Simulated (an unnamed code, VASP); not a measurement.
# Ag3Ir: VASP beside the unnamed code

INCAR

```
ALGO = Normal
EDIFF = 1E-6
ENCUT = 520
GGA = PE
ISIF = 2
ISMEAR = 0
LASPH = True
LCHARG = False
LREAL = False
LWAVE = False
NBANDS = 29
NELM = 100
PREC = Accurate
SIGMA = 0.1
```

The input KPOINTS:

```
k-points
0
Gamma
  6 6 6
```

Contents of POSCAR:

```
Ag3Ir
1.0
    0.0000000000      3.1564367603      3.1564367603
    3.1564367603      0.0000000000      3.1564367603
    3.1564367603      3.1564367603      0.0000000000
Ag Ir
3 1
Direct
    0.2500000000      0.2500000000      0.2500000000
    0.7500000000      0.7500000000      0.7500000000
    0.5000000000      0.5000000000      0.5000000000
    0.0000000000      0.0000000000      0.0000000000
```

Input for the unnamed code:

```yaml
crystal:
  lattice:
    - [0.0, 3.1564367603, 3.1564367603]
    - [3.1564367603, 0.0, 3.1564367603]
    - [3.1564367603, 3.1564367603, 0.0]
  atoms:
    - { symbol: Ag, position: [0.25, 0.25, 0.25] }
    - { symbol: Ag, position: [0.75, 0.75, 0.75] }
    - { symbol: Ag, position: [0.5, 0.5, 0.5] }
    - { symbol: Ir, position: [0.0, 0.0, 0.0] }
basis:
  ecutwfc: 420
kpoints:
  mp_grid: { grid: [6, 6, 6] }
hamiltonian:
  xc: pbe
scf:
  occupations: { method: gaussian, width: 0.1 }
output:
  forces: true
  stress: true
  eigenvalues: true
```

Alike in both runs: task single point; functional PBE; k mesh 6 × 6 × 6; occupations gaussian, width 0.1 eV; no spin polarisation.

|  | VASP | unnamed code |
| --- | --- | --- |
| version | VASP 6.6.1 | unnamed code |
| potentials or method | VASP PAW PBE potentials, release 64 (Ag, Ir) | scalar-relativistic, plane waves, PAW |
| plane-wave cutoff (eV) | 520 | 420 |
| valence electrons in the cell | 42 | 74 |

```csv
,VASP,unnamed code,unnamed code less VASP
gap on the k mesh at the Fermi level (eV),none,none,-
pressure (GPa),11.4,11.6,+0.21
```

A gap of «none» marks a metal or a gap that the smearing closes. The two sets of potentials don't hold the same shells in valence.

Spin-orbit coupling is left out, which matters for the levels of Ir.
